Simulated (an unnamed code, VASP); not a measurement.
# Cross-check of CrSBr between VASP and the unnamed code, part 2 of 3

One calculation is typed for both programs; each brings its own data sets and cutoff. How far apart do they land?

VASP 6.6.1 and the unnamed code.

So far: The starting structure; the unnamed code: zone-centre phonons, PBEsol, DFT+U.

**3. VASP: zone-centre phonons, PBEsol, DFT+U**

Level of this step: PBEsol, DFT+U (Cr d 3.7 eV), spin-polarised from a ferromagnetic start; plane waves and PAW (Br, Cr_pv, S) (VASP).

The same cell, functional, mesh and smearing now go to VASP, with its own data sets and cutoff.

Lines of VASP's logs that name or quote its potential files are left out.

File INCAR:

```
SYSTEM = CrSBr
PREC = Accurate
ENCUT = 450
EDIFF = 1E-08
NELM = 100
ISMEAR = 0
SIGMA = 0.03
LREAL = .FALSE.
ALGO = Normal
GGA = PS
NBANDS = 34
ISPIN = 2
MAGMOM = 0 0 3 3 0 0
LDAU = .TRUE.
LDAUTYPE = 2
LDAUL = -1 2 -1
LDAUU = 0 3.7 0
LDAUJ = 0 0 0
LDAUPRINT = 1
LASPH = .TRUE.
LMAXMIX = 4
LORBIT = 11
LWAVE = .FALSE.
LCHARG = .FALSE.
KPAR = 4
IBRION = 6
NFREE = 2
POTIM = 0.015
NSW = 1
ISIF = 2
```

File POSCAR:

```
CrSBr
1.0
    3.5337956412      0.0000000000      0.0000000000
    0.0000000000      4.7669275526      0.0000000000
    0.0000000000      0.0000000000      8.2387391018
Br Cr S
2 2 2
Direct
    0.5000000000      0.5000000000      0.3407368637
    0.0000000000      0.0000000000      0.6592631363
    0.0000000000      0.5000000000      0.1242403467
    0.5000000000      0.0000000000      0.8757596533
    0.0000000000      0.0000000000      0.0732935121
    0.5000000000      0.5000000000      0.9267064879
```

File KPOINTS:

```
Automatic mesh
0
Gamma
6 6 4
0 0 0
```

The projector-augmented-wave data sets are Br, Cr_pv and S (PBE family, release 64).

Launch:

```console
> mpirun -np 4 vasp_std
```

Numbers of over 12 decimals in the logs are rounded to 6 here.

What it wrote:

```text
[banner, memory and clock lines left out]
running    4 mpi-ranks, on    1 nodes
 distrk:  each k-point on    1 cores,    4 groups
 distr:  one band on    1 cores,    1 groups

 POSCAR found type information on POSCAR BrCrS
 POSCAR found :  3 types and       6 ions
|                                                                             |
|               ----> ADVICE to this user running VASP <----                  |
|                                                                             |
|     You enforced a specific xc type in the INCAR file but a different       |
|     [... a line on the potential file left out ...]
|     I HOPE YOU KNOW WHAT YOU ARE DOING!                                     |
|                                                                             |

 LDA part: xc-table for (Slater+PW92), standard interpolation
 POSCAR, INCAR and KPOINTS ok, starting setup
 FFT: planning ... GRIDC
 FFT: planning ... GRID_SOFT
 FFT: planning ... GRID
 WAVECAR not read
 entering main loop
       N       E                     dE             d eps       ncg     rms          rms(c)
DAV:   1     0.438204659556E+03    0.43820E+03   -0.23508E+04  7280   0.123E+03
DAV:   2     0.438380781894E+01   -0.43382E+03   -0.41580E+03  7352   0.338E+02
DAV:   3    -0.330726540523E+02   -0.37456E+02   -0.36802E+02  7878   0.998E+01
DAV:   4    -0.340231068758E+02   -0.95045E+00   -0.94845E+00  7690   0.161E+01
DAV:   5    -0.340462932197E+02   -0.23186E-01   -0.23180E-01  8954   0.249E+00    0.196E+01
DAV:   6    -0.335574398041E+02    0.48885E+00   -0.45303E+01  7734   0.511E+01    0.185E+01
DAV:   7    -0.326655285250E+02    0.89191E+00   -0.10023E+01  7574   0.326E+01    0.765E+00
DAV:   8    -0.327950279358E+02   -0.12950E+00   -0.90456E-01  6894   0.433E+00    0.404E+00
DAV:   9    -0.328023936804E+02   -0.73657E-02   -0.14123E-01  8312   0.368E+00    0.968E-01
DAV:  10    -0.328069360443E+02   -0.45424E-02   -0.37215E-02  7340   0.126E+00    0.356E-01
DAV:  11    -0.328078663177E+02   -0.93027E-03   -0.19905E-03  8840   0.281E-01    0.187E-01
DAV:  12    -0.328080633700E+02   -0.19705E-03   -0.45175E-04  8188   0.168E-01    0.940E-02
DAV:  13    -0.328081055179E+02   -0.42148E-04   -0.15497E-04  8424   0.890E-02    0.409E-02
DAV:  14    -0.328081220280E+02   -0.16510E-04   -0.31272E-05  7900   0.390E-02    0.205E-02
DAV:  15    -0.328081266920E+02   -0.46640E-05   -0.78409E-06  8636   0.148E-02    0.113E-02
DAV:  16    -0.328081281817E+02   -0.14897E-05   -0.20110E-06  7536   0.946E-03    0.463E-03
DAV:  17    -0.328081287116E+02   -0.52987E-06   -0.84825E-07  8106   0.604E-03    0.217E-03
DAV:  18    -0.328081288525E+02   -0.14092E-06   -0.17068E-07  7620   0.197E-03    0.146E-03
DAV:  19    -0.328081288950E+02   -0.42522E-07   -0.26470E-08  5918   0.717E-04    0.589E-04
DAV:  20    -0.328081288968E+02   -0.17635E-08   -0.20739E-08  5750   0.619E-04
   1 F= -.32808129E+02 E0= -.32808129E+02  d E =-.739355E-11  mag=     6.0000
[... from here on, the cycles between the ionic steps are left out ...]
   2 F= -.32807582E+02 E0= -.32807582E+02  d E =-.758326E-43  mag=     6.0000
  13 F= -.32806474E+02 E0= -.32806474E+02  d E =-.167350E-11  mag=     6.0000
  14 F= -.32807298E+02 E0= -.32807298E+02  d E =-.914646E-43  mag=     6.0000
  15 F= -.32807298E+02 E0= -.32807298E+02  d E =-.908425E-43  mag=     6.0000
  16 F= -.32806933E+02 E0= -.32806933E+02  d E =-.653209E-43  mag=     6.0000
  17 F= -.32806933E+02 E0= -.32806933E+02  d E =-.631747E-43  mag=     6.0000
  18 F= -.32807183E+02 E0= -.32807183E+02  d E =-.198715E-11  mag=     6.0000
 Finite differences progress:
  Degree of freedom:   9/  9
  Displacement:        1/  2
  Total:              17/ 18
 bond charge predicted
       N       E                     dE             d eps       ncg     rms          rms(c)
DAV:   1    -0.328034947491E+02    0.36883E-02   -0.97888E-01  6666   0.312E+00    0.484E-01
DAV:   2    -0.328073216684E+02   -0.38269E-02   -0.41579E-02  7438   0.119E+00    0.279E-01
DAV:   3    -0.328071668731E+02    0.15480E-03   -0.14088E-03  7932   0.445E-01    0.152E-01
DAV:   4    -0.328071307249E+02    0.36148E-04   -0.13746E-04  8104   0.132E-01    0.112E-01
DAV:   5    -0.328071091497E+02    0.21575E-04   -0.22136E-04  7314   0.686E-02    0.584E-02
DAV:   6    -0.328071112374E+02   -0.20877E-05   -0.55845E-05  7724   0.709E-02    0.131E-02
DAV:   7    -0.328071102338E+02    0.10036E-05   -0.47565E-06  7994   0.153E-02    0.841E-03
DAV:   8    -0.328071100888E+02    0.14492E-06   -0.20683E-06  7728   0.844E-03    0.389E-03
DAV:   9    -0.328071101159E+02   -0.27047E-07   -0.22062E-07  7812   0.344E-03    0.149E-03
DAV:  10    -0.328071100960E+02    0.19915E-07   -0.56366E-08  7024   0.154E-03    0.721E-04
DAV:  11    -0.328071100915E+02    0.44320E-08   -0.12915E-08  4288   0.813E-04
  19 F= -.32807110E+02 E0= -.32807110E+02  d E =-.163356E-40  mag=     6.0000
 Finite differences progress:
  Degree of freedom:   9/  9
  Displacement:        2/  2
  Total:              18/ 18
```

From OUTCAR (step 3):

```text
ion  position               nearest neighbor table
   1  0.500  0.500  0.341-   3 2.51   3 2.51
   2  0.000  0.000  0.659-   4 2.51   4 2.51
   3  0.000  0.500  0.124-   6 2.40   6 2.40   5 2.42   5 2.42   1 2.51   1 2.51
   4  0.500  0.000  0.876-   5 2.40   5 2.40   6 2.42   6 2.42   2 2.51   2 2.51
   5  0.000  0.000  0.073-   4 2.40   4 2.40   3 2.42   3 2.42
   6  0.500  0.500  0.927-   3 2.40   3 2.40   4 2.42   4 2.42

  LATTYP: Found a simple orthorhombic cell.
 ALAT       =     3.5337956412
 B/A-ratio  =     1.3489539398
 C/A-ratio  =     2.3314135673

 Subroutine GETGRP returns: Found  8 space group operations
 (whereof  4 operations were pure point group operations)

The static configuration has the point symmetry C_2v.
 The point group associated with its full space group is D_2h.

 Found     48 irreducible k-points:

   k-points           NKPTS =     48   k-points in BZ     NKDIM =     48   number of bands    NBANDS=     34

   dimension x,y,z NGX =    24 NGY =   36 NGZ =   60
   dimension x,y,z NGXF=    48 NGYF=   72 NGZF=  120

   ENCUT  =  450.0 eV  33.07 Ry    5.75 a.u.   6.11  8.25 14.25*2*pi/ulx,y,z

   NELECT =      50.0000    total number of electrons

 k-points in reciprocal lattice and weights: Automatic mesh
   0.00000000  0.00000000  0.00000000       0.007
   0.16666667  0.00000000  0.00000000       0.014
   0.33333333  0.00000000  0.00000000       0.014
   0.50000000  0.00000000  0.00000000       0.007
   0.00000000  0.16666667  0.00000000       0.014
   0.16666667  0.16666667  0.00000000       0.028
   0.33333333  0.16666667  0.00000000       0.028
   0.50000000  0.16666667  0.00000000       0.014
   0.00000000  0.33333333  0.00000000       0.014
[...]
0.33333333  0.50000000  0.50000000       0.014
   0.50000000  0.50000000  0.50000000       0.007

atom =   3  type =  2  l = 2

 onsite density matrix

spin component  1

  0.9180  0.0000  0.0000  0.0000  0.0000
  0.0000  0.9139  0.0000  0.0000  0.0000
  0.0000  0.0000  0.7800 -0.0000 -0.2339
  0.0000  0.0000 -0.0000  0.4264 -0.0000
  0.0000  0.0000 -0.2339 -0.0000  0.5256

spin component  2

  0.0338  0.0000  0.0000  0.0000  0.0000
  0.0000  0.0352  0.0000  0.0000  0.0000
  0.0000  0.0000  0.0671  0.0000  0.0619
  0.0000  0.0000  0.0000  0.1899  0.0000
  0.0000  0.0000  0.0619  0.0000  0.1462

 occupancies and eigenvectors

  o =  0.0331  v =  0.0000  0.0000  0.0000  0.0000  0.0000 -0.0000  0.0000 -0.8770  0.0000  0.4805      0.0000  0.0000  0.0000  0.0000  0.0000  0.0000  0.0000  0.0000  0.0000  0.0000
  o =  0.0338  v =  0.0000  0.0000  0.0000  0.0000  0.0000  1.0000 -0.0000 -0.0000 -0.0000  0.0000      0.0000  0.0000  0.0000  0.0000  0.0000  0.0000  0.0000  0.0000  0.0000  0.0000
  o =  0.0352  v =  0.0000  0.0000  0.0000  0.0000  0.0000  0.0000  1.0000  0.0000 -0.0000 -0.0000      0.0000  0.0000  0.0000  0.0000  0.0000  0.0000  0.0000  0.0000  0.0000  0.0000
  o =  0.1801  v =  0.0000  0.0000  0.0000  0.0000  0.0000 -0.0000  0.0000  0.4805 -0.0000  0.8770      0.0000  0.0000  0.0000  0.0000  0.0000  0.0000  0.0000  0.0000  0.0000  0.0000
[...]
total drift:                                0.000000     -0.000000      0.000245

  FREE ENERGIE OF THE ION-ELECTRON SYSTEM (eV)
  ---------------------------------------------------
  free  energy   TOTEN  =       -32.8071100915 eV

  energy  without entropy=      -32.8071100915  energy(sigma->0) =      -32.80711009

 Eigenvectors and eigenvalues of the dynamical matrix
 ----------------------------------------------------

   1 f  =   10.805069 THz    67.890249 2PiTHz  360.418297 cm-1    44.686153 meV
             X         Y         Z           dx          dy          dz
      1.766898  2.383464  2.807242    -0.000000   -0.001113   -0.000000
      0.000000  0.000000  5.431497    -0.000000    0.001113    0.000000
      0.000000  2.383464  1.023584     0.000000   -0.255329    0.000000
      1.766898  0.000000  7.215155     0.000000    0.255329   -0.000000
      0.000000  0.000000  0.603846    -0.000000    0.659398    0.000000
      1.766898  2.383464  7.634893    -0.000000   -0.659398   -0.000000

   2 f  =   10.485705 THz    65.883625 2PiTHz  349.765458 cm-1    43.365370 meV
             X         Y         Z           dx          dy          dz
      1.766898  2.383464  2.807242    -0.000000    0.000000    0.105222
      0.000000  0.000000  5.431497     0.000000    0.000000    0.105222
      0.000000  2.383464  1.023584     0.000000    0.000000   -0.507779
      1.766898  0.000000  7.215155     0.000000   -0.000000   -0.507779
      0.000000  0.000000  0.603846     0.000000   -0.000000    0.480717
      1.766898  2.383464  7.634893    -0.000000    0.000000    0.480717

   3 f  =   10.174371 THz    63.927460 2PiTHz  339.380494 cm-1    42.077800 meV
             X         Y         Z           dx          dy          dz
      1.766898  2.383464  2.807242     0.000000    0.000000    0.159510
      0.000000  0.000000  5.431497    -0.000000   -0.000000   -0.159510
      0.000000  2.383464  1.023584    -0.000000   -0.000000   -0.544119
      1.766898  0.000000  7.215155     0.000000    0.000000    0.544119
      0.000000  0.000000  0.603846    -0.000000    0.000000   -0.422482
      1.766898  2.383464  7.634893     0.000000   -0.000000    0.422482

   4 f  =    9.793960 THz    61.537263 2PiTHz  326.691327 cm-1    40.504544 meV
             X         Y         Z           dx          dy          dz
      1.766898  2.383464  2.807242    -0.000000   -0.031226    0.000000
      0.000000  0.000000  5.431497    -0.000000   -0.031226   -0.000000
      0.000000  2.383464  1.023584     0.000000    0.460302   -0.000000
      1.766898  0.000000  7.215155     0.000000    0.460302   -0.000000
      0.000000  0.000000  0.603846    -0.000000   -0.535861    0.000000
      1.766898  2.383464  7.634893    -0.000000   -0.535861    0.000000

   5 f  =    9.382837 THz    58.954102 2PiTHz  312.977743 cm-1    38.804277 meV
             X         Y         Z           dx          dy          dz
      1.766898  2.383464  2.807242     0.081355   -0.000000   -0.000000
      0.000000  0.000000  5.431497     0.081355   -0.000000   -0.000000
      0.000000  2.383464  1.023584    -0.493561    0.000000    0.000000
      1.766898  0.000000  7.215155    -0.493561    0.000000   -0.000000
      0.000000  0.000000  0.603846     0.499779   -0.000000    0.000000
      1.766898  2.383464  7.634893     0.499779   -0.000000    0.000000

   6 f  =    9.096270 THz    57.153553 2PiTHz  303.418922 cm-1    37.619135 meV
             X         Y         Z           dx          dy          dz
      1.766898  2.383464  2.807242     0.105061   -0.000000   -0.000000
      0.000000  0.000000  5.431497    -0.105061   -0.000000   -0.000000
      0.000000  2.383464  1.023584    -0.440259    0.000000    0.000000
      1.766898  0.000000  7.215155     0.440259    0.000000   -0.000000
      0.000000  0.000000  0.603846    -0.543263   -0.000000    0.000000
      1.766898  2.383464  7.634893     0.543263   -0.000000    0.000000

   7 f  =    7.259801 THz    45.614675 2PiTHz  242.160894 cm-1    30.024111 meV
             X         Y         Z           dx          dy          dz
      1.766898  2.383464  2.807242    -0.000000    0.000000    0.321476
      0.000000  0.000000  5.431497     0.000000   -0.000000   -0.321476
      0.000000  2.383464  1.023584     0.000000   -0.000000   -0.324749
      1.766898  0.000000  7.215155    -0.000000    0.000000    0.324749
      0.000000  0.000000  0.603846    -0.000000   -0.000000    0.539622
      1.766898  2.383464  7.634893     0.000000    0.000000   -0.539622

   8 f  =    6.397166 THz    40.194581 2PiTHz  213.386500 cm-1    26.456542 meV
             X         Y         Z           dx          dy          dz
      1.766898  2.383464  2.807242     0.000000   -0.000000    0.495351
      0.000000  0.000000  5.431497    -0.000000    0.000000    0.495351
      0.000000  2.383464  1.023584    -0.000000    0.000000   -0.288975
      1.766898  0.000000  7.215155     0.000000   -0.000000   -0.288975
      0.000000  0.000000  0.603846     0.000000    0.000000   -0.413667
      1.766898  2.383464  7.634893    -0.000000   -0.000000   -0.413667

   9 f  =    5.688386 THz    35.741182 2PiTHz  189.744125 cm-1    23.525263 meV
             X         Y         Z           dx          dy          dz
      1.766898  2.383464  2.807242    -0.372866   -0.000000    0.000000
      0.000000  0.000000  5.431497     0.372866    0.000000    0.000000
      0.000000  2.383464  1.023584     0.429471    0.000000   -0.000000
      1.766898  0.000000  7.215155    -0.429471   -0.000000   -0.000000
      0.000000  0.000000  0.603846    -0.420150    0.000000   -0.000000
      1.766898  2.383464  7.634893     0.420150   -0.000000   -0.000000

  10 f  =    5.641858 THz    35.448836 2PiTHz  188.192110 cm-1    23.332837 meV
             X         Y         Z           dx          dy          dz
      1.766898  2.383464  2.807242    -0.000000    0.121135    0.000000
      0.000000  0.000000  5.431497     0.000000   -0.121135    0.000000
      0.000000  2.383464  1.023584     0.000000   -0.649720   -0.000000
      1.766898  0.000000  7.215155    -0.000000    0.649720   -0.000000
      0.000000  0.000000  0.603846    -0.000000   -0.251377   -0.000000
      1.766898  2.383464  7.634893     0.000000    0.251377   -0.000000

  11 f  =    5.130753 THz    32.237475 2PiTHz  171.143515 cm-1    21.219082 meV
             X         Y         Z           dx          dy          dz
      1.766898  2.383464  2.807242     0.500118    0.000000    0.000000
      0.000000  0.000000  5.431497     0.500118    0.000000   -0.000000
      0.000000  2.383464  1.023584    -0.312577    0.000000    0.000000
      1.766898  0.000000  7.215155    -0.312577   -0.000000    0.000000
      0.000000  0.000000  0.603846    -0.390099    0.000000    0.000000
      1.766898  2.383464  7.634893    -0.390099   -0.000000    0.000000

  12 f  =    3.322739 THz    20.877383 2PiTHz  110.834631 cm-1    13.741737 meV
             X         Y         Z           dx          dy          dz
      1.766898  2.383464  2.807242    -0.000000    0.000000    0.609270
      0.000000  0.000000  5.431497     0.000000    0.000000   -0.609270
      0.000000  2.383464  1.023584    -0.000000   -0.000000    0.313804
      1.766898  0.000000  7.215155     0.000000   -0.000000   -0.313804
      0.000000  0.000000  0.603846    -0.000000   -0.000000   -0.174118
      1.766898  2.383464  7.634893     0.000000   -0.000000    0.174118

  13 f  =    2.550091 THz    16.022696 2PiTHz   85.061890 cm-1    10.546325 meV
             X         Y         Z           dx          dy          dz
      1.766898  2.383464  2.807242    -0.591551   -0.000000   -0.000000
      0.000000  0.000000  5.431497     0.591551   -0.000000    0.000000
      0.000000  2.383464  1.023584    -0.348894    0.000000   -0.000000
      1.766898  0.000000  7.215155     0.348894    0.000000    0.000000
      0.000000  0.000000  0.603846     0.168344    0.000000    0.000000
      1.766898  2.383464  7.634893    -0.168344    0.000000   -0.000000
    [... 42 further lines ...]
      1.766898  0.000000  7.215155     0.000000   -0.395343    0.000000
      0.000000  0.000000  0.603846     0.000000   -0.310624    0.000000
      1.766898  2.383464  7.634893     0.000000   -0.310624    0.000000

 ELASTIC MODULI CONTR FROM IONIC RELAXATION (kBar)
 Direction    XX          YY          ZZ          XY          YZ          ZX
 --------------------------------------------------------------------------------
 XX        -382.7988    -22.7339   -628.1621      0.0000     -0.0000      0.0000
 YY         -22.7339   -125.7308   -101.4112      0.0000     -0.0000      0.0000
 ZZ        -628.1621   -101.4112  -1065.1677      0.0000     -0.0000      0.0000
 XY           0.0000      0.0000      0.0000      0.0000      0.0000      0.0000
 YZ          -0.0000     -0.0000     -0.0000      0.0000   -149.2288     -0.0000
 ZX           0.0000      0.0000      0.0000      0.0000     -0.0000   -705.1988
 --------------------------------------------------------------------------------

 total charge
# of ion       s       p       d       tot
------------------------------------------
    1        1.606   3.235   0.020   4.861
    2        1.606   3.235   0.020   4.861
    3        0.279   6.276   4.013  10.568
    4        0.279   6.276   4.013  10.568
    5        1.324   2.409   0.000   3.734
    6        1.324   2.409   0.000   3.734
--------------------------------------------------
tot          6.420  23.839   8.065  38.325

 magnetization (x)
# of ion       s       p       d       tot
------------------------------------------
    1       -0.001  -0.057   0.005  -0.053
    2       -0.001  -0.057   0.005  -0.053
    3        0.036   0.037   3.079   3.152
    4        0.036   0.037   3.079   3.152
    5       -0.013  -0.181   0.000  -0.194
    6       -0.013  -0.181   0.000  -0.194
--------------------------------------------------
tot          0.045  -0.403   6.168   5.809
```

CONTCAR:

```
CrSBr
   1.00000000000000
     3.5337956411999998    0.0000000000000000    0.0000000000000000
     0.0000000000000000    4.7669275526000003    0.0000000000000000
     0.0000000000000000    0.0000000000000000    8.2387391018000002
  Br              Cr              S
     2     2     2
Direct
     0.5000000000000000    0.5000000000000000    0.3407368637000019
     0.0000000000000000    0.0000000000000000    0.6592631362999981
     0.0000000000000000    0.5000000000000000    0.1242403466999988
     0.5000000000000000    0.0000000000000000    0.8757596533000012
     0.0000000000000000    0.0000000000000000    0.0714728451490689
     0.5000000000000000    0.5000000000000000    0.9267064878999989
```

The last energy, forces, stress and levels in OUTCAR belong to the last displaced cell, not to the cell of POSCAR.

**4. Differences**

Known differences besides the PAW data sets themselves: U acts on the PAW sphere in VASP and on atomic orbitals in the unnamed code, so only states and trends compare; the data sets hold 54 valence electrons in the unnamed code (default PAW (the set named soft_2) files) and 50 in VASP; the cutoff is 420 eV in the unnamed code and 450 eV in VASP; the unnamed code makes its cores anew for this functional, VASP keeps those of its PBE data sets; VASP uses finite displacements, the unnamed code perturbation theory. Total energies have different zeros and are not compared.

Compared:

```csv
quantity,unnamed code,VASP,difference
mode 4 (cm⁻¹),54.0,56.6,-4.57 %
mode 5 (cm⁻¹),78.5,82.7,-5.11 %
mode 6 (cm⁻¹),85.5,85.1,+0.50 %
mode 7 (cm⁻¹),110.8,110.8,-0.05 %
mode 8 (cm⁻¹),170.6,171.1,-0.31 %
mode 9 (cm⁻¹),188.6,188.2,+0.21 %
mode 10 (cm⁻¹),188.7,189.7,-0.58 %
mode 11 (cm⁻¹),208.4,213.4,-2.36 %
mode 12 (cm⁻¹),239.5,242.2,-1.10 %
mode 13 (cm⁻¹),302.2,303.4,-0.39 %
mode 14 (cm⁻¹),313.8,313.0,+0.27 %
mode 15 (cm⁻¹),314.5,326.7,-3.74 %
mode 16 (cm⁻¹),335.3,339.4,-1.21 %
mode 17 (cm⁻¹),344.9,349.8,-1.39 %
mode 18 (cm⁻¹),346.0,360.4,-4.00 %
```

(Continued in part 3 of 3.)

[Lines on the potential files, build, host, timing and source positions are cut from VASP's logs without a mark.]

[Logs are printed without paths, hosts, clocks, repeated set-up lines and the standing remarks that a program may print on its own settings, such as how far it seeks lower states.]

[Hosts, paths, dates, database ids (printed as entryN), source tags and the programs' standing remarks are cut or masked in the printed files.]
